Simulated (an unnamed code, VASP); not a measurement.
## Se (Selenium) in two plane-wave programs

Aim: how closely do two programs agree when they are given the same cell, functional and k mesh? The structure shown comes from an earlier run, which isn't shown and may have moved the atoms alone.

Program: the unnamed code. Level of theory: plane waves, with VASP 6.6.1 beside it; LDA. Results are calculated unless marked as measured.

## 1. The starting structure

Symmetry: Im-3m, No. 229, cubic system. The conventional cell has a = 3.810 Å, b = 3.810 Å, c = 3.810 Å, α = 90.00°, β = 90.00°, γ = 90.00°. Nearest to Se lie 8 Se at 3.30 Å. That group holds within 0.01 Å; judged at 0.001 Å it is R-3m (No. 166).

## 2. The unnamed code: elastic constants, LDA

The unnamed code runs on its default PAW (the set named soft_2) files.

Elastic constants are differences of stresses under small strains, so they test the stress and the mesh.

File input.yaml:

```yaml
crystal:
  lattice:
    - [5.3860542008, 0.0, 0.0]
    - [-2.6930271004, 4.664459764, 0.0]
    - [0.0, 0.0, 3.3022367533]
  atoms:
    - { symbol: Se, position: [0.3333971515, 0.0, 0.3333333333] }
    - { symbol: Se, position: [0.0, 0.3333971515, 0.6666666667] }
    - { symbol: Se, position: [0.6666028485, 0.6666028485, 0.0] }
kpoints:
  mp_grid: { grid: [6, 6, 6] }
hamiltonian:
  xc: lda
scf:
  occupations: { method: fermi_dirac, width: 1.5 }
output:
  forces: true
  stress: true
  eigenvalues: true
elastic:
  mode: relaxed_ion
  stencil: two_point
```

Command:

```sh
$ dft run input.yaml --threads 4 --pin off --max-ram 8192MiB --backend cpu --events-out ev --progress --plain --runs-dir out
```

Numbers of over 12 decimals in the logs are rounded to 6 here.

The log of the run:

```text
band count auto-derived: 68 (N_el = 48.0; filled up to band 24; 29 by the electrons, moments and atoms)
Engine: dft, aarch64-unknown-linux-gnu
Pseudopotentials: kind: paw
Pseudopotential: Se, paw, valence charge 16, recommended cutoff 420 eV (normal), Se.paw
Functional definition: SPW92
  exchange = slater_x
  correlation = pw_c
Crystal: 3 atoms, lattice volume = 82.962 Å³
Basis set: ecut = 420 eV, 1625 PW (Γ)
Bands: 68, of which v1, the nominal top of the filled ones, is band 24 counted from 1 (23 counted from 0)
Symmetry: 6 space group operations
Space group: P3121 (ITA 152), of the structure as read, at distance tolerance 4.4e-5 Å
k-points: 34 of 216 (time reversal used)
Non-local potential: Se, projectors of the file, l = 0: 2, l = 1: 2, l = 2: 3, l = 3: 1
PAW form: soft (Blöchl's): semilocal exchange-correlation on the pseudo side does not see the compensation charge
PAW frozen core: Se, regenerated for the run's functional, and the local potential with it (the file was generated under x = pbe(κ = 0.804, μ = 0.219515), c = pbe(β = 0.066725))
PAW one-centre angular grid: Se, 590 points (default); XC on 64 Gauss nodes
Initial density: superposition of atomic densities (neutral atoms: chi_scale 0, normalization atom), corrected by the library's trained network
Initial wavefunctions: pseudopotential atomic-orbital guess
Functional: x = slater, c = lda
SCF iter   1: F=—  HF=-16156.173626 eV  |F-HF|=—  |Δ(HF+E_count)|=         —  Δρ=1.08e-2  dr2=9.54e-2  ethr=1.77e-3  ⟨swp⟩=6.5  Hψ=9593  notcnv=0
preconditioner: auto → Kerker (q_TF=auto, 2.490 Å⁻¹)  [metal: Δε(μ)=0.026 eV  Ē_g=24.774 eV  σ=1.500 eV  W_gap=0.00  n_scr=26 (ndim 8)  ℏωp=17.3 eV  f_vac=0.000  D(μ)=2.19/eV (n_scr^D=8)]
SCF iter   2: F=—  HF=-16156.148707 eV  |F-HF|=—  |Δ(HF+E_count)|=   2.49e-2  Δρ=6.06e-3  dr2=3.39e-2  ethr=1.99e-4  ⟨swp⟩=1.0  Hψ=2686  notcnv=0
SCF iter   3: F=—  HF=-16156.135323 eV  |F-HF|=—  |Δ(HF+E_count)|=   1.34e-2  Δρ=1.28e-3  dr2=1.76e-3  ethr=7.06e-5  ⟨swp⟩=2.0  Hψ=3209  notcnv=0
SCF iter   4: F=—  HF=-16156.134011 eV  |F-HF|=—  |Δ(HF+E_count)|=   1.31e-3  Δρ=7.04e-4  dr2=2.00e-4  ethr=3.67e-6  ⟨swp⟩=2.0  Hψ=3206  notcnv=0
SCF iter   5: F=—  HF=-16156.133949 eV  |F-HF|=—  |Δ(HF+E_count)|=   6.24e-5  Δρ=6.73e-5  dr2=2.76e-6  ethr=4.17e-7  ⟨swp⟩=2.4  Hψ=3178  notcnv=0
SCF iter   6: F=—  HF=-16156.133946 eV  |F-HF|=—  |Δ(HF+E_count)|=   2.20e-6  Δρ=2.02e-5  dr2=3.05e-7  ethr=5.75e-9  ⟨swp⟩=2.0  Hψ=3317  notcnv=0
SCF iter   7: F=—  HF=-16156.133947 eV  |F-HF|=—  |Δ(HF+E_count)|=   1.44e-7  Δρ=3.09e-6  dr2=6.87e-9  ethr=6.36e-10  ⟨swp⟩=2.0  Hψ=2686  notcnv=0
SCF iter   8: F=—  HF=-16156.133947 eV  |F-HF|=—  |Δ(HF+E_count)|=   1.67e-9  Δρ=4.27e-7  dr2=1.02e-10  ethr=1.43e-11  ⟨swp⟩=2.7  Hψ=3267  notcnv=0
SCF iter   9: F=—  HF=-16156.133947 eV  |F-HF|=—  |Δ(HF+E_count)|=  8.19e-11  Δρ=2.36e-8  dr2=3.22e-13  ethr=2.12e-13 (applied; sched 1.00e-12)  ⟨swp⟩=2.0  Hψ=2521  notcnv=0
SCF iter  10: F=-16156.133947 eV  HF=-16156.133947 eV  |F-HF|=7.28e-12  |Δ(HF+E_count)|=  3.64e-12  Δρ=3.13e-9  dr2=1.72e-14  ethr=1.00e-12  ⟨swp⟩=4.8  Hψ=5302  notcnv=0
SCF 1 converged in 10 iterations: F = -16156.133947 eV  dr2 = 1.72e-14
  greatest PAW one-centre occupation: 1.000 electrons in one spin orbital (limit 2), on the Se atom at site 2 (counted from 0), in its partial waves of l = 2
relax step   1: F+E_penalty+E_count = -16156.13394658 eV  Δ(F+E_penalty+E_count) = +0.000e0 eV  max|allowed force component| = 3.144e-4 eV/Å  Δτ_max = 0.0000 Å  (10 SCF iters, accepted)
Initial density: handed on by an earlier stage of this run
Initial wavefunctions: pseudopotential atomic-orbital guess (no wavefunctions were taken with the density)
[...]
preconditioner: auto → Kerker (q_TF=auto, 2.490 Å⁻¹)  [metal: Δε(μ)=0.019 eV  Ē_g=24.691 eV  σ=1.500 eV  W_gap=0.00  n_scr=26 (ndim 8)  ℏωp=17.3 eV  f_vac=0.000  D(μ)=2.18/eV (n_scr^D=8)]
[...]
SCF iter   5: F=—  HF=-16156.133945 eV  |F-HF|=—  |Δ(HF+E_count)|=   2.64e-7  Δρ=4.65e-6  dr2=1.80e-8  ethr=1.14e-9  ⟨swp⟩=1.1  Hψ=4630  notcnv=0
SCF iter   6: F=—  HF=-16156.133945 eV  |F-HF|=—  |Δ(HF+E_count)|=   7.64e-9  Δρ=1.12e-6  dr2=1.21e-9  ethr=3.75e-11  ⟨swp⟩=2.5  Hψ=6116  notcnv=0
SCF iter   7: F=—  HF=-16156.133945 eV  |F-HF|=—  |Δ(HF+E_count)|=  3.04e-10  Δρ=5.20e-7  dr2=3.82e-10  ethr=2.52e-12  ⟨swp⟩=2.0  Hψ=6455  notcnv=0
SCF iter   8: F=—  HF=-16156.133945 eV  |F-HF|=—  |Δ(HF+E_count)|=  2.62e-10  Δρ=1.59e-7  dr2=1.87e-11  ethr=7.96e-13 (applied; sched 1.00e-12)  ⟨swp⟩=2.0  Hψ=6413  notcnv=0
SCF iter   9: F=—  HF=-16156.133945 eV  |F-HF|=—  |Δ(HF+E_count)|=  1.82e-12  Δρ=5.19e-8  dr2=3.15e-12  ethr=3.90e-14 (applied; sched 1.00e-12)  ⟨swp⟩=2.6  Hψ=6233  notcnv=0
SCF iter  10: F=—  HF=-16156.133945 eV  |F-HF|=—  |Δ(HF+E_count)|=  3.64e-12  Δρ=1.83e-8  dr2=2.01e-13  ethr=6.57e-15 (applied; sched 1.00e-12)  ⟨swp⟩=2.0  Hψ=6409  notcnv=0
SCF iter  11: F=-16156.133945 eV  HF=-16156.133945 eV  |F-HF|=7.28e-12  |Δ(HF+E_count)|=    0.00e0  Δρ=4.65e-9  dr2=1.26e-14  ethr=1.00e-12  ⟨swp⟩=4.0  Hψ=9494  notcnv=0
SCF 15 converged in 11 iterations: F = -16156.133945 eV  dr2 = 1.26e-14
relax step   1: F+E_penalty+E_count = -16156.13394542 eV  Δ(F+E_penalty+E_count) = +0.000e0 eV  max|allowed force component| = 2.203e-5 eV/Å  Δτ_max = 0.0000 Å  (11 SCF iters, accepted)
iter 1 solved again at ethr=1.00e-12 eV; its pass at ethr=3.10e-3 eV (dr2=2.47e-14 eV) is discarded
SCF iter   1: F=—  HF=-16156.133945 eV  |F-HF|=—  |Δ(HF+E_count)|=         —  Δρ=4.66e-9  dr2=1.26e-14  ethr=1.00e-12  ⟨swp⟩=1.9  Hψ=15313  notcnv=0
preconditioner: auto → Kerker (q_TF=auto, 2.490 Å⁻¹)  [metal: Δε(μ)=0.002 eV  Ē_g=24.693 eV  σ=1.500 eV  W_gap=0.00  n_scr=26 (ndim 8)  ℏωp=17.3 eV  f_vac=0.000  D(μ)=2.18/eV (n_scr^D=8)]
SCF iter   2: F=-16156.133945 eV  HF=-16156.133945 eV  |F-HF|=3.64e-12  |Δ(HF+E_count)|=    0.00e0  Δρ=3.02e-9  dr2=5.86e-15  ethr=1.00e-12  ⟨swp⟩=4.3  Hψ=10221  notcnv=0
SCF 16 converged in 2 iterations: F = -16156.133945 eV  dr2 = 5.86e-15
SCF converged after 6 iterations
Free energy (F): -16156.133947 eV
Harris-Foulkes:  -16156.133947 eV  (|F-HF|=1.27e-11)
Internal energy: -16141.266431 eV  (E = F + TS)
E sigma→0 (E₀):  -16148.700189 eV
Entropy (-TS):   -14.867516 eV (-4955.839 meV/atom)
Fermi energy:    6.397766 eV
--- Per-component energies (eV) ---
  E_band       = -1232.685676
  E_kinetic    = 351.668946
  E_local      = -7164.409761  (includes V_loc(G=0)·N_el)
  E_nonlocal   = -1764.403295
  E_hartree    = 3497.333791
  E_xc         = -303.451834
  E_vxc        = -285.809230  (∫ρ·V_xc dr)
  E_paw        = -5483.082821  (= ΣΔE_a)
  E_vpaw       = 635.601905  (= ΣTr[D̂ρ^β])
  E_aug_tail   = -0.001820  (compensation charges beyond the density's cutoff)
  E_ewald      = -5281.571723
  E_core_change = 6.652087  (= ΣΔE_core)
  E_smearing   = -14.867516  (= −TS)
  E_closure    = 0.000000  (closes the sum)
  Σ components = -16156.133947   (vs F -16156.133947, Δ=0.00e0)
--- Forces (eV/Å), atoms counted from 1 ---
  atom   1  Se    -0.00002207     0.00000000    -0.00000000
  atom   2  Se     0.00001103    -0.00001911     0.00000000
  atom   3  Se     0.00001103     0.00001911    -0.00000000
  max |Σ_I F_I| component: 3.39e-21 eV/Å
--- Stress (GPa, compression-positive) ---
        0.001023       0.000000       0.000000
       -0.000000       0.001023       0.000000
        0.000000       0.000000      -0.001945
  P = ⅓ Tr σ = 0.0000 GPa (0.000 kbar)
--- Band table (eV; the first three rows and the last of 34) ---
  k-point 0: bands = [... 20 lower, 3.0804, 3.0805, 6.8331, 6.8331, 7.9246, 7.9352, 7.9352, 13.8769, ... 40 higher]
  k-point 1: bands = [... 20 lower, 3.4485, 3.4485, 4.8472, 6.4439, 6.4446, 7.7142, 7.7142, 14.7143, ... 40 higher]
  k-point 2: bands = [... 20 lower, 3.7023, 4.2228, 4.3411, 4.3411, 4.7713, 6.9102, 6.9102, 12.3069, ... 40 higher]
  k-point 33: bands = [... 20 lower, 2.1265, 5.4320, 5.4320, 5.4321, 6.3279, 6.3280, 6.3280, 13.8512, ... 40 higher]
--- Elastic constants: 3 strain directions × 2 members + reference (group order 6) ---
  dense FFT box of the reference and of every strained cell: 40×40×24
  strains applied: 11, 33, 23; error gains: componentwise 1.00 (the most a stress slope's error grows in a printed constant), spectral 1.41 (1 for all six strains in a standard setting)
  reference relaxed by the batch: 3 steps; max|allowed force component| 3.14e-4 eV/Å at the deck's positions, 2.21e-5 at the last accepted step, 2.21e-5 by the solve of record
  largest displacement 3.2e-4 Å; the constants are those of the deck's cell at these positions:
  atoms:
    - { symbol: Se, position: [0.333338, 0.0, 0.333333] }
    - { symbol: Se, position: [0.0, 0.333338, 0.666667] }
    - { symbol: Se, position: [0.666662, 0.666662, 0] }
  C = ∂σ_k/∂η_j (tension-positive GPa; Voigt order 11 22 33 23 13 12):
        17.244     14.266     13.930      0.373      0.000      0.000
        14.266     17.244     13.930     -0.373      0.000      0.000
        13.921     13.921     17.556      0.000      0.000      0.000
         0.373     -0.373     -0.000      1.252      0.000      0.000
         0.000      0.000     -0.000      0.000      1.252      0.373
         0.000      0.000      0.000      0.000      0.373      1.489
  reference stress σ⁰ (GPa):     -0.001     -0.001      0.002     -0.000     -0.000      0.000
  C* (energy form; C + prestress term) asymmetry max|C*_kj − C*_jk| = 6.403e-3 GPa — a small one proves nothing (zero by symmetry where the batch's group is 432, −43m or m−3m); a large one is finite-difference/SCF noise where every solve meets its electron count
  moduli (Voigt/Reuss/Hill, GPa): K = 15.14/15.14/15.14   G = 1.46/1.34/1.40   E = 4.08   ν = 0.455
  mechanically stable: yes (min eigenvalue of sym C = 0.98 GPa)
  strain η (Voigt 11):  stress-route row diagonal C_11 = 17.24 GPa, energy-path curvature d²(F+E_count+ΔE)/dδ²/Ω₀ = 15.77 GPa
         δ    σ_11 (GPa)             F (eV)   n_scf  n_hpsi   n_pw
    -2.000e-3      -0.0358      -16156.1339310       2   26425   1647   relax 1 steps, max|allowed force component| 2.24e-5 eV/Å
     2.000e-3       0.0332      -16156.1339285       2   26442   1647   relax 1 steps, max|allowed force component| 2.18e-5 eV/Å
  strain η (Voigt 33):  stress-route row diagonal C_33 = 17.56 GPa, energy-path curvature d²(F+E_count+ΔE)/dδ²/Ω₀ = 15.20 GPa
         δ    σ_33 (GPa)             F (eV)   n_scf  n_hpsi   n_pw
    -2.000e-3      -0.0335      -16156.1339330       2   13162   1647   relax 1 steps, max|allowed force component| 2.23e-5 eV/Å
     2.000e-3       0.0367      -16156.1339286       2   13142   1647   relax 1 steps, max|allowed force component| 2.18e-5 eV/Å
  strain η (Voigt 23):  stress-route row diagonal C_44 = 1.25 GPa, energy-path curvature d²(F+E_count+ΔE)/dδ²/Ω₀ = -0.35 GPa
         δ    σ_23 (GPa)             F (eV)   n_scf  n_hpsi   n_pw
    -2.000e-3      -0.0025      -16156.1339454       2   26466   1647   relax 1 steps, max|allowed force component| 2.21e-5 eV/Å
     2.000e-3       0.0025      -16156.1339454       2   26376   1647   relax 1 steps, max|allowed force component| 2.20e-5 eV/Å
```

Wall time 74 s (4 threads of Arm Neoverse V2, shared host); peak memory 0.59 GiB.

The column dr2 measures how far the density is from self-consistency, as an energy; F and HF (Harris–Foulkes) agree once it is small.

[end of part 1 of 2]

[Lines on the potential files, build, host, timing and source positions are cut from VASP's logs without a mark.]

[Logs are printed without paths, hosts, clocks, repeated set-up lines and the standing remarks that a program may print on its own settings, such as how far it seeks lower states.]

[Hosts, paths, dates, database ids (printed as entryN), source tags and the programs' standing remarks are cut or masked in the printed files.]

[VASP runs that did not converge can be left out without a line of their own.]
